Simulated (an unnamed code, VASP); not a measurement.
# ScTe in two plane-wave programs, part 2 of 2

One calculation is typed for both programs; each brings its own data sets. How far apart do they land? The cell is taken from a series of runs on this material, whose earlier steps may have relaxed, scaled, displaced or heated it; both programs get it as it stands.

VASP 6.6.1 and the unnamed code.

So far: The structure; VASP: relaxation of cell and atoms, PBEsol, spin-orbit coupling.

### Step 3. The unnamed code: relaxation of cell and atoms, PBEsol, spin-orbit coupling

Level of this step: the unnamed code beside VASP: Kohn-Sham DFT, plane waves, PBEsol, spin-orbit coupling (unnamed code).

The unnamed code runs on its fully relativistic PAW (standard-fr) files.

The same cell, functional, mesh and smearing now go to the unnamed code, which takes its cutoff from its data sets.

The input, input.yaml:

```yaml
crystal:
  lattice:
    - [4.122, 0.0, 0.0]
    - [-2.061, 3.5697567144, 0.0]
    - [0.0, 0.0, 6.735]
  atoms:
    - { symbol: Sc, position: [0.0, 0.0, 0.0] }
    - { symbol: Sc, position: [0.0, 0.0, 0.5] }
    - { symbol: Te, position: [0.3333333333, 0.6666666667, 0.25] }
    - { symbol: Te, position: [0.6666666667, 0.3333333333, 0.75] }
kpoints:
  mp_grid: { grid: [12, 12, 6] }
hamiltonian:
  xc: pbesol
  pseudopotentials: { kind: paw_fr }
scf:
  occupations: { method: gaussian, width: 0.1 }
output:
  forces: true
  stress: true
  eigenvalues: true
magnetization:
  noncollinear: true
  spin_orbit: true
relax:
  adjacent_minimum: "off"
  f_tol: 0.005
  max_steps: 60
  cell: { stress_tol: 0.03 }
```

Launch:

```bash
dft run input.yaml --threads 4 --pin off --max-ram 8192MiB --backend cpu --events-out ev --progress --plain --runs-dir out
```

Numbers of over 12 decimals in the logs are rounded to 6 here.

The program printed:

```text
Engine: dft, aarch64-unknown-linux-gnu
Pseudopotentials: kind: paw_fr
Pseudopotential: Sc, paw_fr, valence charge 11, recommended cutoff 420 eV (normal), Sc.paw#standard-fr
Pseudopotential: Te, paw_fr, valence charge 16, recommended cutoff 420 eV (normal), Te.paw#standard-fr
Functional definition: PBEsol
  exchange = pbesol_x
  correlation = pbesol_c
non-collinear run that drives no moment, with spin-orbit: no starting moment large enough to seed its density (crystal.atoms[].spin), no starting occupations that ask for one, no magnetisation constraint and no magnetic field, so the semilocal B_xc is pinned to zero
Crystal: 4 atoms, lattice volume = 99.102 Å³
Basis set: ecut = 420 eV, 1943 PW (Γ), exchange–correlation on 60×60×96 points (8 copies of the dense FFT grid, shifted against one another)
Bands: 66, of which v1, the nominal top of the filled ones, is band 54 counted from 1 (53 counted from 0)
Symmetry: 24 space group operations + 24 with time reversal
Magnetic group: BNS 194.264 (UNI 1494), of the structure as read, at distance tolerance 4.6e-5 Å
k-points: 76 of 864
Projection manifold: j_resolved (fully-relativistic pseudo-atomic orbitals)
Non-local potential: Sc, projectors of the file, l = 0: 3, l = 1: 4, l = 2: 6, l = 3: 2
Non-local potential: Te, projectors of the file, l = 0: 2, l = 1: 4, l = 2: 4, l = 3: 4
PAW form: soft (Blöchl's): semilocal exchange-correlation on the pseudo side does not see the compensation charge
PAW frozen core: Sc, regenerated for the run's functional, and the local potential with it (the file was generated under x = pbe(κ = 0.804, μ = 0.219515), c = pbe(β = 0.066725))
PAW frozen core: Te, regenerated for the run's functional, and the local potential with it (the file was generated under x = pbe(κ = 0.804, μ = 0.219515), c = pbe(β = 0.066725))
PAW one-centre angular grid: Sc, 590 points (default); XC on 96 Gauss nodes
PAW one-centre angular grid: Te, 590 points (default); XC on 64 Gauss nodes
Initial density: superposition of atomic densities (chi_scale 0.1, normalization cell, long waves kept (reshape's long-wave potential 0.00 eV rms))
Initial wavefunctions: pseudopotential atomic-orbital guess
Functional: x = pbesol(κ = 0.804, μ = 0.123457), c = pbesol(β = 0.046)
SCF iter   1: F=—  HF=-18037.448289 eV  |F-HF|=—  |Δ(HF+E_count)|=         —  Δρ=5.24e-2  dr2=5.39e0  dr2_m=0.00e0 (ungated)  ethr=3.10e-3  |M|=0.00e0 ∫|m|=0.00e0 μB  |m|>n=0.0e0 m-floor=0.0e0 τ_xc=0.0e0  β_m=0.30  ⟨swp⟩=6.3  Hψ=11988  notcnv=0
preconditioner: auto → Kerker (q_TF=auto, 2.466 Å⁻¹)  [metal: Δε(μ)=0.047 eV  Ē_g=5.723 eV  σ=0.100 eV  W_gap=0.26  n_scr=22 (ndim 8)  ℏωp=15.8 eV  f_vac=0.000  D(μ)=3.07/eV (n_scr^D=22)]
spin=Noncollinear: Kerker preconditioning applied to the charge; magnetization (m_x, m_y, m_z) channels mix plain (no charge-response kernel on spin).
SCF iter   2: F=—  HF=-18036.570001 eV  |F-HF|=—  |Δ(HF+E_count)|=   8.78e-1  Δρ=2.99e-2  dr2=1.86e0  dr2_m=0.00e0 (ungated)  ethr=3.10e-3  |M|=0.00e0 ∫|m|=0.00e0 μB  |m|>n=0.0e0 m-floor=0.0e0 τ_xc=0.0e0  β_m=0.47  ⟨swp⟩=3.3  Hψ=3872  notcnv=0  defer=250
SCF iter   3: F=—  HF=-18036.109419 eV  |F-HF|=—  |Δ(HF+E_count)|=   4.61e-1  Δρ=9.84e-3  dr2=1.71e-1  dr2_m=0.00e0 (ungated)  ethr=3.10e-3  |M|=0.00e0 ∫|m|=0.00e0 μB  |m|>n=0.0e0 m-floor=0.0e0 τ_xc=0.0e0  β_m=0.70  ⟨swp⟩=3.1  Hψ=3536  notcnv=0  defer=250
SCF iter   4: F=—  HF=-18036.063696 eV  |F-HF|=—  |Δ(HF+E_count)|=   4.57e-2  Δρ=3.35e-3  dr2=1.58e-2  dr2_m=0.00e0 (ungated)  ethr=3.17e-4  |M|=0.00e0 ∫|m|=0.00e0 μB  |m|>n=0.0e0 m-floor=0.0e0 τ_xc=0.0e0  β_m=0.79  ⟨swp⟩=2.6  Hψ=3902  notcnv=0  defer=256
SCF iter   5: F=—  HF=-18036.060306 eV  |F-HF|=—  |Δ(HF+E_count)|=   3.39e-3  Δρ=9.76e-4  dr2=1.76e-3  dr2_m=0.00e0 (ungated)  ethr=2.92e-5  |M|=0.00e0 ∫|m|=0.00e0 μB  |m|>n=0.0e0 m-floor=0.0e0 τ_xc=0.0e0  β_m=0.90  ⟨swp⟩=2.0  Hψ=2971  notcnv=0  defer=256
SCF iter   6: F=—  HF=-18036.060306 eV  |F-HF|=—  |Δ(HF+E_count)|=   1.66e-7  Δρ=5.62e-4  dr2=4.91e-4  dr2_m=0.00e0 (ungated)  ethr=3.26e-6  |M|=0.00e0 ∫|m|=0.00e0 μB  |m|>n=0.0e0 m-floor=0.0e0 τ_xc=0.0e0  β_m=0.95  ⟨swp⟩=2.0  Hψ=3091  notcnv=0  defer=256
SCF iter   7: F=—  HF=-18036.060194 eV  |F-HF|=—  |Δ(HF+E_count)|=   1.12e-4  Δρ=9.10e-5  dr2=1.39e-5  dr2_m=0.00e0 (ungated)  ethr=9.09e-7  |M|=0.00e0 ∫|m|=0.00e0 μB  |m|>n=0.0e0 m-floor=0.0e0 τ_xc=0.0e0  β_m=0.97  ⟨swp⟩=2.0  Hψ=2936  notcnv=0  defer=256
SCF iter   8: F=—  HF=-18036.060239 eV  |F-HF|=—  |Δ(HF+E_count)|=   4.50e-5  Δρ=2.13e-5  dr2=5.50e-7  dr2_m=0.00e0 (ungated)  ethr=2.58e-8  |M|=0.00e0 ∫|m|=0.00e0 μB  |m|>n=0.0e0 m-floor=0.0e0 τ_xc=0.0e0  β_m=0.99  ⟨swp⟩=2.3  Hψ=3625  notcnv=0  defer=256
[...]
SCF 5 converged in 5 iterations: F = -18036.078203 eV  dr2 = 4.34e-9
  greatest PAW one-centre occupation: 0.998 electrons in one spin orbital (limit 2), on the Te atom at site 2 (counted from 0), in its partial waves of l = 2
relax step   5: F+E_penalty+E_count = -18036.07820291 eV  Δ(F+E_penalty+E_count) = -6.249e-6 eV  max|allowed force component| = 2.804e-17 eV/Å  Δτ_max = 0.0000 Å  P = -0.015 GPa  Ω = 98.159 Å³  energy of the carried Pulay correction = +1.360e-4 eV  (5 SCF iters, dr2 threshold 2.06e-8 eV, accepted)
Basis set: ecut = 420 eV, 1931 PW (Γ), exchange–correlation on 54×54×96 points (8 copies of the dense FFT grid, shifted against one another)
Projection manifold: j_resolved (fully-relativistic pseudo-atomic orbitals)
Initial wavefunctions: pseudopotential atomic-orbital guess (no wavefunctions were taken with the density)
iter 1 solved again at ethr=8.84e-8 eV; its pass at ethr=3.10e-3 eV (dr2=4.78e-5 eV) is discarded
SCF iter   1: F=—  HF=-18036.077982 eV  |F-HF|=—  |Δ(HF+E_count)|=         —  Δρ=1.38e-4  dr2=5.18e-7  dr2_m=0.00e0 (ungated)  ethr=8.84e-8  |M|=0.00e0 ∫|m|=0.00e0 μB  |m|>n=0.0e0 m-floor=0.0e0 τ_xc=0.0e0  β_m=0.30  ⟨swp⟩=4.0  Hψ=18293  notcnv=0
preconditioner: auto → Kerker (q_TF=auto, 2.470 Å⁻¹)  [metal: Δε(μ)=0.008 eV  Ē_g=6.720 eV  σ=0.100 eV  W_gap=0.05  n_scr=22 (ndim 8)  ℏωp=15.9 eV  f_vac=0.000  D(μ)=3.13/eV (n_scr^D=22)]
spin=Noncollinear: Kerker preconditioning applied to the charge; magnetization (m_x, m_y, m_z) channels mix plain (no charge-response kernel on spin).
SCF iter   2: F=—  HF=-18036.078047 eV  |F-HF|=—  |Δ(HF+E_count)|=   6.53e-5  Δρ=9.76e-5  dr2=2.60e-7  dr2_m=0.00e0 (ungated)  ethr=9.59e-10  |M|=0.00e0 ∫|m|=0.00e0 μB  |m|>n=0.0e0 m-floor=0.0e0 τ_xc=0.0e0  β_m=0.65  ⟨swp⟩=1.9  Hψ=2775  notcnv=0
SCF iter   3: F=—  HF=-18036.078061 eV  |F-HF|=—  |Δ(HF+E_count)|=   1.42e-5  Δρ=1.88e-6  dr2=1.41e-9  dr2_m=0.00e0 (ungated)  ethr=4.82e-10  |M|=0.00e0 ∫|m|=0.00e0 μB  |m|>n=0.0e0 m-floor=0.0e0 τ_xc=0.0e0  β_m=0.71  ⟨swp⟩=1.0  Hψ=2515  notcnv=0
SCF iter   4: F=—  HF=-18036.078061 eV  |F-HF|=—  |Δ(HF+E_count)|=   1.95e-9  Δρ=5.65e-7  dr2=3.94e-10  dr2_m=0.00e0 (ungated)  ethr=2.61e-12  |M|=0.00e0 ∫|m|=0.00e0 μB  |m|>n=0.0e0 m-floor=0.0e0 τ_xc=0.0e0  β_m=0.85  ⟨swp⟩=2.1  Hψ=4249  notcnv=0
SCF iter   5: F=—  HF=-18036.078061 eV  |F-HF|=—  |Δ(HF+E_count)|=  7.64e-11  Δρ=1.53e-7  dr2=3.64e-11  dr2_m=0.00e0 (ungated)  ethr=1.00e-12  |M|=0.00e0 ∫|m|=0.00e0 μB  |m|>n=0.0e0 m-floor=0.0e0 τ_xc=0.0e0  β_m=0.93  ⟨swp⟩=2.1  Hψ=2862  notcnv=0
SCF iter   6: F=-18036.078061 eV  HF=-18036.078061 eV  |F-HF|=0.00e0  |Δ(HF+E_count)|=  7.28e-12  Δρ=3.92e-8  dr2=1.18e-12  dr2_m=0.00e0 (ungated)  ethr=1.00e-12  |M|=0.00e0 ∫|m|=0.00e0 μB  |m|>n=0.0e0 m-floor=0.0e0 τ_xc=0.0e0  ⟨swp⟩=7.3  Hψ=10757  notcnv=0
SCF 6 converged in 6 iterations: F = -18036.078061 eV  dr2 = 1.18e-12
relax step   6: F+E_penalty+E_count = -18036.07806135 eV  Δ(F+E_penalty+E_count) = +1.416e-4 eV  max|allowed force component| = 1.821e-17 eV/Å  Δτ_max = 0.0000 Å  P = -0.017 GPa  Ω = 98.159 Å³  stress off target by 1.88e-2 GPa  SCF on the basis re-selected at this cell (its energy is not comparable with the rows above)  (6 SCF iters)
basis re-selected at this cell: Δ(F+E_penalty+E_count) = +1.416e-4 eV, ΔP = -0.002 GPa vs the last step (what re-selecting the basis moved, of the pressure what is left beyond the Pulay correction that the steps carried, after the strain that the cell walked since its last selection, with what the two solves' SCF thresholds leave and, on support functions, any second-order correction that the steps lacked; it is no measure of the basis error at this ecutwfc). The dense FFT grid was sized anew with the basis: this SCF ran on 27×27×48 points, the steps before it on 30×30×48, so part of this shift can come from that change (see relax.cell in the input reference). [rest of the remark cut]
SCF converged after 6 iterations
Magnetization: |M| = 0.0000 μB,  M = (+0.0000, +0.0000, +0.0000) μB
Absolute magnetization: 0.0000 μB (∫|m|)
  site 0: m = (+0.0000, +0.0000, +0.0000) μB, |m| = 0.0000 μB  (R = 1.20 Å)
  site 1: m = (+0.0000, +0.0000, +0.0000) μB, |m| = 0.0000 μB  (R = 1.20 Å)
  site 2: m = (+0.0000, +0.0000, +0.0000) μB, |m| = 0.0000 μB  (R = 1.20 Å)
  site 3: m = (+0.0000, +0.0000, +0.0000) μB, |m| = 0.0000 μB  (R = 1.20 Å)
Free energy (F): -18036.078061 eV
Harris-Foulkes:  -18036.078061 eV  (|F-HF|=0.00e0)
Internal energy: -18036.062397 eV  (E = F + TS)
E sigma→0 (E₀):  -18036.070229 eV
Entropy (-TS):   -0.015665 eV (-3.916 meV/atom)
Fermi energy:    12.098452 eV
--- Per-component energies (eV) ---
  E_band       = -740.713648
  E_kinetic    = 891.529169
  E_local      = -3807.545684  (includes V_loc(G=0)·N_el)
  E_nonlocal   = -444.184253
  E_hartree    = 2044.051610
  E_xc         = -457.751453
  E_vxc        = -471.237373  (∫ρ·V_xc dr)
  E_paw        = -11042.333408  (= ΣΔE_a)
  E_vpaw       = -997.378408  (= ΣTr[D̂ρ^β])
  E_aug_tail   = -0.000303  (compensation charges beyond the density's cutoff)
  E_ewald      = -5220.843818
  E_core_change = 1.015743  (= ΣΔE_core)
  E_smearing   = -0.015665  (= −TS)
  E_closure    = 0.000000  (closes the sum)
  Σ components = -18036.078061   (vs F -18036.078061, Δ=0.00e0)
--- Forces (eV/Å), atoms counted from 1 ---
  atom   1  Sc     0.00000000    -0.00000000    -0.00000000
  atom   2  Sc    -0.00000000    -0.00000000    -0.00000000
  atom   3  Te    -0.00000000     0.00000000    -0.00000000
  atom   4  Te    -0.00000000    -0.00000000     0.00000000
  max |Σ_I F_I| component: 3.47e-18 eV/Å
--- Stress (GPa, compression-positive) ---
       -0.018799       0.000000      -0.000000
        0.000000      -0.018799      -0.000000
       -0.000000      -0.000000      -0.013712
  P = ⅓ Tr σ = -0.0171 GPa (-0.171 kbar)
--- Band table (eV; the first three rows and the last of 76) ---
  k-point 0: bands = [... 50 lower, 11.0619, 11.0619, 11.1298, 11.1298, 12.2433, 12.2433, 12.2571, 12.2571, ... 8 higher]
  k-point 1: bands = [... 50 lower, 10.7641, 10.7641, 11.5173, 11.5173, 12.3020, 12.3020, 12.3151, 12.3151, ... 8 higher]
  k-point 2: bands = [... 50 lower, 10.1903, 10.1903, 12.0577, 12.0577, 12.4689, 12.4689, 12.4793, 12.4793, ... 8 higher]
  k-point 75: bands = [... 50 lower, 8.5252, 8.5252, 12.2875, 12.2875, 12.2893, 12.2893, 13.2008, 13.2008, ... 8 higher]
--- Relaxed structure (5 steps of the walk, 5 accepted, 1 SCFs on fresh bases) ---
  F+E_penalty+E_count = -18036.07806135 eV   max|allowed force component| = 1.821e-17 eV/Å   (the final SCF, on the basis selected at the relaxed cell)
  cell:  # Å, volume = 98.1593 Å³
    - [4.034859, 0.0, 0.0]
    - [-2.017429, 3.494290, 0.0]
    - [0.0, 0.0, 6.962164]
  atoms:
    - { symbol: Sc, position: [0, 0, 0] }
    - { symbol: Sc, position: [0, 0, 0.5] }
    - { symbol: Te, position: [0.333333, 0.666667, 0.25] }
    - { symbol: Te, position: [0.666667, 0.333333, 0.750000] }
```

Run time: 2.2 min. Hardware: 4 threads of Arm Neoverse V2, shared host; peak memory 1.2 GiB.

### Step 4. Differences

Known differences besides the potentials themselves: spin-orbit coupling enters by fully relativistic files in the unnamed code and inside the spheres in VASP; the data sets hold 54 valence electrons in the unnamed code (on its fully relativistic PAW (standard-fr) files) and 34 in VASP; the cutoff is 420 eV in the unnamed code and 500 eV in VASP; the unnamed code makes its cores anew for this functional, VASP keeps those of its PBE data sets; the unnamed code adds a Pulay correction to the stress that steers its cell, VASP none. Total energies have different zeros and are not compared.

The two programs side by side:

```tsv
quantity	unnamed code	VASP	difference
volume (Å³)	98.16	98.41	-0.25 %
edge a after relaxation, in the typed setting (Å)	4.035	4.037	-0.04 %
edge c after relaxation, in the typed setting (Å)	6.962	6.974	-0.16 %
```

### Step 5. Summary of results

```yaml
difference_in_volume_relaxation_of_cell_and_atoms_pbesol_spin_orbit_coupling: -0.25 %
```

What this shows: The difference in volume is -0.25 % (relaxation of cell and atoms, PBEsol, spin-orbit coupling), within the 1.2 % picked in this series as the mark of a large difference, as far as the stopping tolerances let one tell. The data sets hold unlike numbers of valence electrons (54 in the unnamed code and 34 in VASP), so part of the differences may come from the potentials. Such differences can come from data sets, numerical settings and the points named under the comparisons, not from the functional's error against experiment.

[Lines on the potential files, build, host, timing and source positions are cut from VASP's logs without a mark.]

[Logs are printed without paths, hosts, clocks, repeated set-up lines and the standing remarks that a program may print on its own settings, such as how far it seeks lower states.]

[Hosts, paths, dates, database ids (printed as entryN), source tags and the programs' standing remarks are cut or masked in the printed files.]

[VASP runs that did not converge can be left out without a line of their own.]
